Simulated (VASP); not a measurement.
# Sc3Hg (Pm-3m) in VASP: notebook, part 2 of 2

VASP 6.6.1. The steps go on from the part before.

### 4 Relaxation of cell and atoms, PBEsol, target pressure 6 GPa, at which the enthalpy is minimised

The input, INCAR:

```
PREC = Accurate
ENCUT = 600
EDIFF = 1E-7
ISMEAR = -1
SIGMA = 0.1
LREAL = F
LASPH = T
NELM = 100
ALGO = Normal
ISIF = 3
LWAVE = F
LCHARG = F
GGA = PS
IBRION = 2
NSW = 100
EDIFFG = -0.05
PSTRESS = 60.0
```

The input, KPOINTS:

```
Automatic mesh
0
Gamma
  6 6 6
```

The input, POSCAR:

```
Sc3Hg
1.0
    4.4646510000      0.0000000000      0.0000000000
    0.0000000000      4.4646510000      0.0000000000
    0.0000000000      0.0000000000      4.4646510000
Sc Hg
3 1
Direct
    0.0000000000      0.5000000000      0.5000000000
    0.5000000000      0.0000000000      0.5000000000
    0.5000000000      0.5000000000      0.0000000000
    0.0000000000      0.0000000000      0.0000000000
```

Potentials or basis: VASP PAW PBE potentials, release 64 (Sc_sv, Hg).

Started as:

```console
$ cat potpaw_PBE.64/Sc_sv/POTCAR potpaw_PBE.64/Hg/POTCAR > POTCAR
$ mpirun -np 1 vasp_std > vasp.out
```

OUTCAR:

```text
PREC = Accurate
   ENCUT = 600
   EDIFF = 1E-7
   ISMEAR = -1
   LREAL = F
   LASPH = T
   NELM = 100
   ISIF = 3
   GGA = PS
   IBRION = 2
   NSW = 100
   EDIFFG = -0.05
   PSTRESS = 60.0

 ion  position               nearest neighbor table
   1  0.000  0.500  0.500-   2 3.16   3 3.16   4 3.16   3 3.16   4 3.16   2 3.16   4 3.16   4 3.16
                             2 3.16   3 3.16   3 3.16   2 3.16
   2  0.500  0.000  0.500-   1 3.16   3 3.16   4 3.16   3 3.16   4 3.16   1 3.16   3 3.16   3 3.16
                             1 3.16   4 3.16   4 3.16   1 3.16
   3  0.500  0.500  0.000-   1 3.16   2 3.16   4 3.16   1 3.16   2 3.16   2 3.16   4 3.16   2 3.16
                             1 3.16   4 3.16   1 3.16   4 3.16
   4  0.000  0.000  0.000-   1 3.16   2 3.16   3 3.16   1 3.16   2 3.16   1 3.16   3 3.16   1 3.16
                             2 3.16   3 3.16   2 3.16   3 3.16

[... 190 lines left out ...]
  -------------------------------------------------------------------------------------
  Total       -1.3019537     -1.3019537     -1.3019537      0.0000000      0.0000000     -0.0000000
  in kB      -23.4392428    -23.4392428    -23.4392428      0.0000000      0.0000000     -0.0000000
  external PRESSURE =     -83.4392428 kB  Pullay stress =      60.0000000 kB
[... 67 lines left out ...]
--------------------------------------- Ionic step        3  -------------------------------------------

 number of electron      45.0000008 magnetization

 Free energy of the ion-electron system (eV)
  ---------------------------------------------------
  ext. energy  EPLUGINS =         0.00000000
  ---------------------------------------------------
  free energy    TOTEN  =       -21.51167715 eV

  energy without entropy =      -21.33204846  energy(sigma->0) =      -21.42186280

 E-fermi :   4.8469     XC(G=0): -11.1598

 val. band max:        4.8220911242   @ k =   0.0000   0.0000   0.0000
 cond. band min:       4.8594793715   @ k =   0.5000   0.1667   0.1667
 fundamental gap:      0.0373882473
 Fermi energy:         4.8468568707

 k-point     1 :       0.0000    0.0000    0.0000
  band No.  band energies     occupation
      1     -44.2999      2.00000
      2     -44.1576      2.00000
      3     -44.1576      2.00000
      4     -23.2552      2.00000
      5     -23.2552      2.00000
      6     -23.2552      2.00000
[... 624 lines left out ...]
  energy  without entropy=      -21.3320484581  energy(sigma->0) =      -21.42186280

  enthalpy is  TOTEN    =       -18.5183507353 eV   P V=        2.9933264123

 reached required accuracy - stopping structural energy minimisation
```

Wall time 81 s (1 thread of AMD EPYC 9R45 (Zen 5), shared host); peak memory 0.22 GiB.

Results:

| Property | Result |
| --- | --- |
| Free energy | -21.5117 eV |
| Relaxed volume | 19.98 Å³/atom |
| Relaxed cell | a = 4.308 Å, b = 4.308 Å, c = 4.308 Å, α = 90.00°, β = 90.00°, γ = 90.00° |
| Space group after relaxing (to 0.1 Å) | Pm-3m (No. 221) |
| Energy change on relaxing (the run minimises the enthalpy) | +20.3 meV/atom |
| Ionic steps | 3 |
| Pressure after relaxing | 6.0 GPa |
| Band gap on the k mesh | zero (an odd number of electrons rules out a gap without spin polarisation) |

Step by step:
```csv
step,energy change (eV),largest force (eV/Å),pressure (GPa),volume (Å³)
1,0.0000,0.0000,-2.34,88.99
2,0.3730,0.0000,12.95,74.89
3,0.0812,0.0000,5.96,79.93
```

Final structure:
```cif
data_structure
_symmetry_space_group_name_H-M 'P 1'
_symmetry_Int_Tables_number 1
_cell_length_a 4.3076
_cell_length_b 4.3076
_cell_length_c 4.3076
_cell_angle_alpha 90.000
_cell_angle_beta 90.000
_cell_angle_gamma 90.000
_cell_volume 79.93
loop_
_atom_site_label
_atom_site_type_symbol
_atom_site_fract_x
_atom_site_fract_y
_atom_site_fract_z
_atom_site_occupancy
Sc1 Sc 0.00000 0.50000 0.50000 1
Sc2 Sc 0.50000 0.00000 0.50000 1
Sc3 Sc 0.50000 0.50000 0.00000 1
Hg1 Hg 0.00000 0.00000 0.00000 1
```

Caveat: the cell is relaxed towards a set pressure, so the run minimises the enthalpy, not the energy; the PAW data sets were made with another functional, which shifts forces and pressure a little; spin-orbit coupling is left out, which moves the levels of the heavy elements.

### 5 Relaxation of cell and atoms, PBEsol, target pressure 8 GPa, at which the enthalpy is minimised

The input, INCAR:

```
PREC = Accurate ; ENCUT = 600
EDIFF = 1E-6 ; ISMEAR = -1
SIGMA = 0.1 ; LREAL = False
LASPH = True ; NELM = 80
ALGO = Normal ; ISIF = 3
LWAVE = False ; LCHARG = False
GGA = PS ; IBRION = 2
NSW = 100 ; EDIFFG = -0.05
PSTRESS = 80.0
```

The input, KPOINTS:

```
regular mesh
0
Gamma
  6 6 6
```

POSCAR is that of step 4.

Started as:

```console
$ cat potpaw_PBE.64/Sc_sv/POTCAR potpaw_PBE.64/Hg/POTCAR > POTCAR
$ mpirun -np 1 vasp_std > vasp.out
```

Wall time 77 s (1 thread of AMD EPYC 9R45 (Zen 5), shared host); peak memory 0.22 GiB.

It converged, with:

| Quantity | Value |
| --- | --- |
| Free energy | -21.4455 eV |
| Relaxed volume | 19.60 Å³/atom |
| Relaxed cell | a = 4.280 Å, b = 4.280 Å, c = 4.280 Å, α = 90.00°, β = 90.00°, γ = 90.00° |
| Space group after relaxing (to 0.1 Å) | Pm-3m (No. 221) |
| Energy change on relaxing (the run minimises the enthalpy) | +36.8 meV/atom |
| Ionic steps | 3 |
| Pressure after relaxing | 7.9 GPa |
| Band gap on the k mesh | zero (an odd number of electrons rules out a gap without spin polarisation) |

The path:
```
step  energy change (eV)  largest force (eV/Å)  pressure (GPa)  volume (Å³)
   1              0.0000                0.0000           -2.39        88.99
   2              0.6893                0.0000           18.70        71.67
   3              0.1473                0.0000            7.86        78.39
```

Final structure:
```
Sc Hg
1.0
     4.27985    0.00000    0.00000
     0.00000    4.27985    0.00000
     0.00000    0.00000    4.27985
Sc Hg
3 1
Direct
  0.00000 0.50000 0.50000
  0.50000 0.00000 0.50000
  0.50000 0.50000 0.00000
  0.00000 0.00000 0.00000
```

Levels at points of the mesh, in eV from the Fermi level:
```csv
k point,band 19,band 20,band 21,band 22,band 23,band 24,band 25,band 26
"(0.00, 0.00, 0.00)",-2.88,-0.16,-0.16,-0.16,-0.02,-0.02,1.58,1.58
"(0.50, 0.00, 0.00)",-4.02,-1.49,-0.57,-0.57,-0.10,1.11,1.23,1.23
"(0.50, 0.50, 0.00)",-2.61,-2.61,-1.15,-0.70,0.11,0.37,0.37,1.53
"(0.50, 0.50, 0.50)",-0.96,-0.96,-0.96,-0.52,-0.52,-0.52,0.65,1.38
```

Caveat: the cell is relaxed towards a set pressure, so the run minimises the enthalpy, not the energy; the PAW data sets were made with another functional, which shifts forces and pressure a little; spin-orbit coupling is left out, which moves the levels of the heavy elements.

### 6 Summary

```tsv
cell	gap on the mesh (eV)	pressure (GPa)
relaxed to 2 GPa	none	2.0
relaxed to 4 GPa	none	4.0
relaxed to 6 GPa	none	6.0
relaxed to 8 GPa	none	7.9
```

Alike in all rows: task relaxation of cell and atoms; level PBEsol; potentials or basis VASP PAW PBE potentials, release 64 (Sc_sv, Hg); no spin polarisation; k mesh 6 × 6 × 6; cutoff (eV) 600; smearing fermi-dirac 0.1 eV.

Caveats: the cell is relaxed towards a set pressure, so the run minimises the enthalpy, not the energy; the PAW data sets were made with another functional, which shifts forces and pressure a little; spin-orbit coupling is left out, which moves the levels of the heavy elements.

Total energies depend on the potentials used, so only differences within one code and one set of settings carry meaning.

The gap in the log of VASP goes by the Fermi energy; the results here count the filled bands.